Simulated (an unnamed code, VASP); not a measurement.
# Cross-check of AlCr2 between VASP and the unnamed code

Wanted: the spread between two codes on one cell, functional and k mesh. The cell is taken from a series of VASP runs on this material, whose earlier steps may have relaxed, scaled or displaced it; both programs get it as it stands.

Method: plane waves, with VASP 6.6.1 beside it; relaxation of cell and atoms at PBEsol, in the unnamed code.

**1. The starting structure**

The structure is tetragonal, space group I4/mmm (No. 139). Conventional cell: a = 2.920 Å, b = 2.920 Å, c = 8.570 Å, α = 90.00°, β = 90.00°, γ = 90.00°. Nearest to Cr lie 4 Cr at 2.35 Å and 5 Al at 2.60 to 2.70 Å. Nearest to Al lie 10 Cr at 2.60 to 2.70 Å. Farther neighbours are not listed.

As a file:

```cif
data_structure
_symmetry_space_group_name_H-M 'P 1'
_symmetry_Int_Tables_number 1
_cell_length_a 4.7564
_cell_length_b 4.7564
_cell_length_c 4.7564
_cell_angle_alpha 144.248
_cell_angle_beta 144.248
_cell_angle_gamma 51.456
_cell_volume 36.53
loop_
_atom_site_label
_atom_site_type_symbol
_atom_site_fract_x
_atom_site_fract_y
_atom_site_fract_z
_atom_site_occupancy
Cr1 Cr 0.68481 0.68481 0.00000 1
Cr2 Cr 0.31519 0.31519 0.00000 1
Al3 Al 0.00000 0.00000 0.00000 1
```

**2. The unnamed code: relaxation of cell and atoms, PBEsol**

The unnamed code runs on its default PAW (the set named soft_2) files.

The relaxed volume is the usual yardstick between codes: its relative difference is about their pressure difference at one cell divided by the bulk modulus.

Input file input.yaml:

```yaml
crystal:
  lattice:
    - [-1.4600004604, 1.4600004604, 4.2848886579]
    - [1.4600004604, -1.4600004604, 4.2848886579]
    - [1.4600004604, 1.4600004604, -4.2848886579]
  atoms:
    - { symbol: Cr, position: [0.6848082579, 0.6848082579, 0.0], spin: 3.0 }
    - { symbol: Cr, position: [0.3151917421, 0.3151917421, 0.0], spin: -3.0 }
    - { symbol: Al, position: [0.0, 0.0, 0.0] }
hamiltonian:
  xc: pbesol
  pseudopotentials: { kind: paw }
magnetization:
  spin_polarized: true
kpoints:
  mp_grid: { grid: [16, 16, 16] }
scf:
  occupations: { method: methfessel_paxton, width: 0.15 }
relax:
  f_tol: 0.01
  max_steps: 60
  cell: { stress_tol: 0.05 }
output:
  forces: true
  stress: true
  write_density: true
  write_potential: true
  elf: true
  volumetric_format: npy
```

Started as:

```console
> dft run input.yaml --threads 4 --pin off --max-ram 9216MiB --backend cpu --events-out ev --progress --plain --runs-dir out
```

Numbers of over 12 decimals in the logs are rounded to 6 here.

What it wrote:

```text
Engine: dft, aarch64-unknown-linux-gnu
Pseudopotentials: kind: paw
Pseudopotential: Cr, paw, valence charge 14, recommended cutoff 420 eV (normal), Cr.paw
Pseudopotential: Al, paw, valence charge 3, recommended cutoff 420 eV (normal), Al.paw
Functional definition: PBEsol
  exchange = pbesol_x
  correlation = pbesol_c
Crystal: 3 atoms, lattice volume = 36.535 Å³
Basis set: ecut = 420 eV, 699 PW (Γ), exchange–correlation on 64×64×64 points (8 copies of the dense FFT grid, shifted against one another)
Bands: 23, of which v1, the nominal top of the filled ones, is band 16 counted from 1 (15 counted from 0)
Symmetry: 8 space group operations
Space group: I4mm (ITA 107), of the structure as read, at distance tolerance 3.3e-5 Å
Magnetic group: BNS 139.533 (UNI 1193), of the structure as read, at distance tolerance 3.3e-5 Å
k-points: 349 of 4096 (time reversal used)
Non-local potential: Cr, projectors of the file, l = 0: 3, l = 1: 2, l = 2: 3, l = 3: 1
Non-local potential: Al, projectors of the file, l = 0: 2, l = 1: 2, l = 2: 1
PAW form: soft (Blöchl's): semilocal exchange-correlation on the pseudo side does not see the compensation charge
PAW frozen core: Cr, regenerated for the run's functional, and the local potential with it (the file was generated under x = pbe(κ = 0.804, μ = 0.219515), c = pbe(β = 0.066725))
PAW frozen core: Al, regenerated for the run's functional, and the local potential with it (the file was generated under x = pbe(κ = 0.804, μ = 0.219515), c = pbe(β = 0.066725))
PAW one-centre angular grid: Cr, 590 points (default); XC on 64 Gauss nodes
PAW one-centre angular grid: Al, 110 points (default); XC on 64 Gauss nodes
Initial density: superposition of atomic densities (chi_scale 0.1, normalization cell)
Starting moments: Σ|m| = 6 μB on 2 of 3 sites
Starting magnetic order: antiferromagnet; an inversion exchanges its spin sublattices: spin-degenerate at every k-point
Initial wavefunctions: pseudopotential atomic-orbital guess
Functional: x = pbesol(κ = 0.804, μ = 0.123457), c = pbesol(β = 0.046)
SCF iter   1: F=—  HF=-7226.431233 eV  |F-HF|=—  |Δ(HF+E_count)|=         —  Δρ=1.09e-1 (↑1.09e-1 ↓1.09e-1)  dr2=1.09e1  dr2_m=1.21e0  M=0.000 μB ∫|m|=3.765 μB  β_m=0.30  ethr=3.10e-3  ⟨swp⟩=4.2  Hψ=59665  notcnv=0
Mixer restart at iter 1: flushing history
preconditioner: auto → Kerker (q_TF=auto, 2.655 Å⁻¹)  [metal: Δε(μ)=0.008 eV  Ē_g=7.220 eV  σ=0.150 eV  W_gap=0.03  n_scr=10 (ndim 8)  ℏωp=23.8 eV  f_vac=0.000  D(μ)=1.88/eV (n_scr^D=16)]
spin=Collinear: Kerker preconditioning applied to the charge; magnetization (m = ρ↑ − ρ↓) channel mixes plain (no charge-response kernel on spin).
SCF iter   2: F=—  HF=-7223.474321 eV  |F-HF|=—  |Δ(HF+E_count)|=    2.96e0  Δρ=5.71e-2 (↑5.71e-2 ↓5.71e-2)  dr2=2.77e0  dr2_m=4.17e-1  M=-0.000 μB ∫|m|=3.823 μB  β_m=0.44  ethr=3.10e-3  ⟨swp⟩=2.1  Hψ=35021  notcnv=0  defer=1330
SCF iter   3: F=—  HF=-7222.741509 eV  |F-HF|=—  |Δ(HF+E_count)|=   7.33e-1  Δρ=2.21e-2 (↑2.21e-2 ↓2.21e-2)  dr2=1.73e-1  dr2_m=1.08e-1  M=0.000 μB ∫|m|=3.608 μB  β_m=0.72  ethr=3.10e-3  ⟨swp⟩=3.0  Hψ=31742  notcnv=0  defer=1348
SCF iter   4: F=—  HF=-7223.461358 eV  |F-HF|=—  |Δ(HF+E_count)|=         —  Δρ=6.10e-2 (↑6.10e-2 ↓6.10e-2)  dr2=4.22e-2  dr2_m=1.24e0  M=0.000 μB ∫|m|=1.737 μB  β_m=0.72  ethr=5.58e-4  ⟨swp⟩=3.0  Hψ=34412  notcnv=0  defer=1362
Mixer restart at iter 4: flushing history
SCF iter   5: F=—  HF=-7223.322318 eV  |F-HF|=—  |Δ(HF+E_count)|=   1.39e-1  Δρ=3.17e-2 (↑3.17e-2 ↓3.17e-2)  dr2=3.14e-2  dr2_m=3.33e-1  M=0.000 μB ∫|m|=1.337 μB  β_m=0.86  ethr=1.36e-4  ⟨swp⟩=2.2  Hψ=28838  notcnv=0  defer=1362
SCF iter   6: F=—  HF=-7223.334758 eV  |F-HF|=—  |Δ(HF+E_count)|=   1.24e-2  Δρ=1.78e-2 (↑1.78e-2 ↓1.78e-2)  dr2=9.13e-2  dr2_m=7.72e-2  M=-0.000 μB ∫|m|=0.562 μB  β_m=0.69  ethr=1.01e-4  ⟨swp⟩=2.0  Hψ=32264  notcnv=0  defer=1356
SCF iter   7: F=—  HF=-7223.298700 eV  |F-HF|=—  |Δ(HF+E_count)|=   3.61e-2  Δρ=6.73e-3 (↑6.73e-3 ↓6.73e-3)  dr2=8.60e-4  dr2_m=1.50e-2  M=0.000 μB ∫|m|=0.387 μB  β_m=0.84  ethr=1.01e-4  ⟨swp⟩=2.0  Hψ=33166  notcnv=0  defer=1310
SCF iter   8: F=—  HF=-7223.299448 eV  |F-HF|=—  |Δ(HF+E_count)|=   7.48e-4  Δρ=1.49e-3 (↑1.49e-3 ↓1.49e-3)  dr2=1.14e-3  dr2_m=6.26e-4  M=-0.000 μB ∫|m|=0.076 μB  β_m=0.92  ethr=2.78e-6  ⟨swp⟩=2.1  Hψ=25986  notcnv=0  defer=1310
SCF iter   9: F=—  HF=-7223.299169 eV  |F-HF|=—  |Δ(HF+E_count)|=   2.79e-4  Δρ=4.16e-4 (↑4.16e-4 ↓4.16e-4)  dr2=7.49e-5  dr2_m=3.63e-5  M=-0.000 μB ∫|m|=0.023 μB  β_m=0.96  ethr=2.78e-6  ⟨swp⟩=2.0  Hψ=21492  notcnv=0  defer=1310
SCF iter  10: F=—  HF=-7223.299208 eV  |F-HF|=—  |Δ(HF+E_count)|=   3.94e-5  Δρ=1.54e-4 (↑1.54e-4 ↓1.54e-4)  dr2=2.81e-6  dr2_m=7.23e-6  M=-0.000 μB ∫|m|=0.006 μB  β_m=0.98  ethr=2.42e-7  ⟨swp⟩=2.0  Hψ=21694  notcnv=0  defer=1310
SCF iter  11: F=—  HF=-7223.283932 eV  |F-HF|=—  |Δ(HF+E_count)|=         —  Δρ=7.27e-5 (↑7.27e-5 ↓7.27e-5)  dr2=2.18e-6  dr2_m=3.41e-9  M=-0.000 μB ∫|m|=0.001 μB  β_m=0.98  ethr=9.08e-9  ⟨swp⟩=3.0  Hψ=28127  notcnv=0  defer=1310
Mixer restart at iter 11: flushing history
iteration 11: the input's own smearing fills from here on; a Gaussian of 0.15 eV has filled iterations ahead of it
[...]
SCF iter  17: F=—  HF=-7223.283931 eV  |F-HF|=—  |Δ(HF+E_count)|=   1.15e-9  S|Δr|=    0.00e0  Δρ=1.77e-6 (↑1.77e-6 ↓1.42e-6)  dr2=2.59e-10  dr2_m=7.97e-10  M=-0.000 μB ∫|m|=0.000 μB  β_m=0.92  ethr=2.25e-11  ⟨swp⟩=5.3  Hψ=57499  notcnv=0
SCF iter  18: F=—  HF=-7223.283931 eV  |F-HF|=—  |Δ(HF+E_count)|=  7.33e-10  S|Δr|=    0.00e0  Δρ=1.19e-6 (↑1.19e-6 ↓1.14e-6)  dr2=4.33e-11  dr2_m=4.45e-10  M=-0.000 μB ∫|m|=0.000 μB  β_m=0.96  ethr=1.00e-12  ⟨swp⟩=5.1  Hψ=57146  notcnv=0
SCF iter  19: F=-7223.283931 eV  HF=-7223.283931 eV  |F-HF|=8.73e-11  |Δ(HF+E_count)|=   1.07e-9  S|Δr|=    0.00e0  Δρ=3.04e-7 (↑3.04e-7 ↓3.01e-7)  dr2=9.17e-11  dr2_m=2.98e-12  M=0.000 μB ∫|m|=0.000 μB  ethr=1.00e-12  ⟨swp⟩=5.6  Hψ=58178  notcnv=0
WARN: the starting moments were not kept: the SCF closed with an absolute magnetisation of 2.2e-5 μB, where they sum to 6 μB in size (2 sites). That is at most 0.1 of that sum. Measured as dr2_m measures the in/out step, that magnetisation stands 2.4e-10 eV from none, at or under the dr2_threshold of 1.0e-7 eV: it is no larger than a step whose dr2_m would equal this threshold. The system may hold no moment; this SCF [...]
SCF 1 converged in 19 iterations: F = -7223.283931 eV  dr2 = 9.17e-11
  greatest PAW one-centre occupation: 1.000 electrons in one spin orbital (limit 2), on the Cr atom at site 1 (counted from 0), in its partial waves of l = 0
relax step   1: F+E_penalty+E_count = -7223.28393143 eV  Δ(F+E_penalty+E_count) = +0.000e0 eV  max|allowed force component| = 1.181e-2 eV/Å  Δτ_max = 0.0000 Å  P = +0.448 GPa  Ω = 36.535 Å³  (19 SCF iters, dr2 threshold 1.00e-7 eV, accepted)
[...]
relax step   2: F+E_penalty+E_count = -7223.28400564 eV  Δ(F+E_penalty+E_count) = -7.421e-5 eV  max|allowed force component| = 1.057e-2 eV/Å  Δτ_max = 0.0002 Å  P = +0.086 GPa  Ω = 36.599 Å³  energy of the carried Pulay correction = -3.066e-5 eV  (9 SCF iters, dr2 threshold 3.00e-7 eV, accepted)
[...]
relax step   3: F+E_penalty+E_count = -7223.28400620 eV  Δ(F+E_penalty+E_count) = -5.681e-7 eV  max|allowed force component| = 4.467e-4 eV/Å  Δτ_max = 0.0003 Å  P = -0.003 GPa  Ω = 36.612 Å³  energy of the carried Pulay correction = -3.684e-5 eV  (9 SCF iters, dr2 threshold 1.99e-8 eV, accepted)
[...]
relax step   4: F+E_penalty+E_count = -7223.28404174 eV  Δ(F+E_penalty+E_count) = -3.553e-5 eV  max|allowed force component| = 4.487e-4 eV/Å  Δτ_max = 0.0000 Å  P = -0.001 GPa  Ω = 36.612 Å³  stress off target by 1.61e-2 GPa  SCF on the basis re-selected at this cell (its energy is not comparable with the rows above)  (4 SCF iters)
basis re-selected at this cell: Δ(F+E_penalty+E_count) = -3.553e-5 eV, ΔP = +0.002 GPa vs the last step (what re-selecting the basis moved, of the pressure what is left beyond the Pulay correction that the steps carried, after the strain that the cell walked since its last selection, with what the two solves' SCF thresholds leave and, on support functions, any second-order correction that the steps lacked; it is no m [...]
SCF converged after 4 iterations
Stability not checked: this state was not tested for a lower state beside it, because cold or Methfessel-Paxton smearing, or corrected tetrahedra, fill the levels in a way that the test cannot read (fill_not_monotonic; see scf.lower_state_search)
Magnetization: -0.0000 μB (15.5000 up, 15.5000 down)
Absolute magnetization: 0.0000 μB (∫|ρ↑−ρ↓|, with the PAW one-centre terms)
Spin contamination: 0.0000 ħ² per cell (⟨S²⟩ above its minimum at these occupations)
Per-site moments (μB) at R_I (Å): [(-1.9539506645196588e-5, 0.969186), (1.9539145005497793e-5, 0.969186), (-1.8939413395156395e-10, 1.074131)]
Free energy (F): -7223.284042 eV
Harris-Foulkes:  -7223.284042 eV  (|F-HF|=1.46e-11)
Internal energy: -7223.281168 eV  (E = F + TS)
E sigma→0 (E₀):  -7223.283323 eV
Entropy (-TS):   -0.002874 eV (-0.958 meV/atom)
Fermi energy:    15.519573 eV
--- Per-component energies (eV) ---
  E_band       = -353.773733
  E_kinetic    = 715.969985
  E_local      = -3406.140672  (includes V_loc(G=0)·N_el)
  E_nonlocal   = 173.080065
  E_hartree    = 1518.244970
  E_xc         = -319.303615
  E_vxc        = -387.821325  (∫ρ·V_xc dr)
  E_paw        = -2791.463836  (= ΣΔE_a)
  E_vpaw       = -485.352386  (= ΣTr[D̂ρ^β])
  E_aug_tail   = 0.000670  (compensation charges beyond the density's cutoff)
  E_ewald      = -3114.007873
  E_core_change = 0.339138  (= ΣΔE_core)
  E_smearing   = -0.002874  (= −TS)
  E_closure    = 0.000000  (closes the sum)
  Σ components = -7223.284042   (vs F -7223.284042, Δ=0.00e0)
--- Forces (eV/Å), atoms counted from 1 ---
  atom   1  Cr     0.00000000     0.00000000     0.00044802
  atom   2  Cr    -0.00000000     0.00000000    -0.00044873
  atom   3  Al    -0.00000000     0.00000000     0.00000050
  max |Σ_I F_I| component: 2.13e-7 eV/Å
--- Stress (GPa, compression-positive) ---
        0.006422       0.000000       0.000000
        0.000000       0.006422       0.000000
        0.000000       0.000000      -0.016072
  P = ⅓ Tr σ = -0.0011 GPa (-0.011 kbar)
--- Band table (eV; the first three rows and the last of 698) ---
  k-point 0 ↑: bands = [... 12 lower, 14.8093, 15.4963, 15.4963, 15.6860, 15.6860, 15.8086, 17.8658, 18.0273, ... 3 higher]
  k-point 1 ↑: bands = [... 12 lower, 14.5830, 15.0949, 15.4652, 15.4847, 15.9386, 16.3397, 17.8717, 18.0571, ... 3 higher]
  k-point 2 ↑: bands = [... 12 lower, 14.2944, 14.4416, 15.3020, 15.4533, 16.3035, 16.8128, 17.6695, 18.4498, ... 3 higher]
  k-point 348 ↓: bands = [... 12 lower, 14.8472, 15.1708, 15.1708, 16.2716, 16.3693, 16.3693, 16.7225, 17.9662, ... 3 higher]
--- Relaxed structure (3 steps of the walk, 3 accepted, 1 SCFs on fresh bases) ---
  F+E_penalty+E_count = -7223.28404174 eV   max|allowed force component| = 4.487e-4 eV/Å   (the final SCF, on the basis selected at the relaxed cell)
  cell:  # Å, volume = 36.6122 Å³
    - [-1.461186, 1.461186, 4.287009]
    - [1.461186, -1.461186, 4.287009]
    - [1.461186, 1.461186, -4.287009]
  atoms:
    - { symbol: Cr, position: [0.684795, 0.684795, 0] }
    - { symbol: Cr, position: [0.315205, 0.315205, 0] }
    - { symbol: Al, position: [-1.3763427261639714e-9, -1.3763427261639714e-9, 0] }
```

It took 2 min on 4 threads of Arm Neoverse V1, shared host; peak memory 0.89 GiB.

(Continued in part 2 of 2.)

[Lines on the potential files, build, host, timing and source positions are cut from VASP's logs without a mark.]

[Logs are printed without paths, hosts, clocks, repeated set-up lines and the standing remarks that a program may print on its own settings, such as how far it seeks lower states.]

[Hosts, paths, dates, database ids (printed as entryN), source tags and the programs' standing remarks are cut or masked in the printed files.]
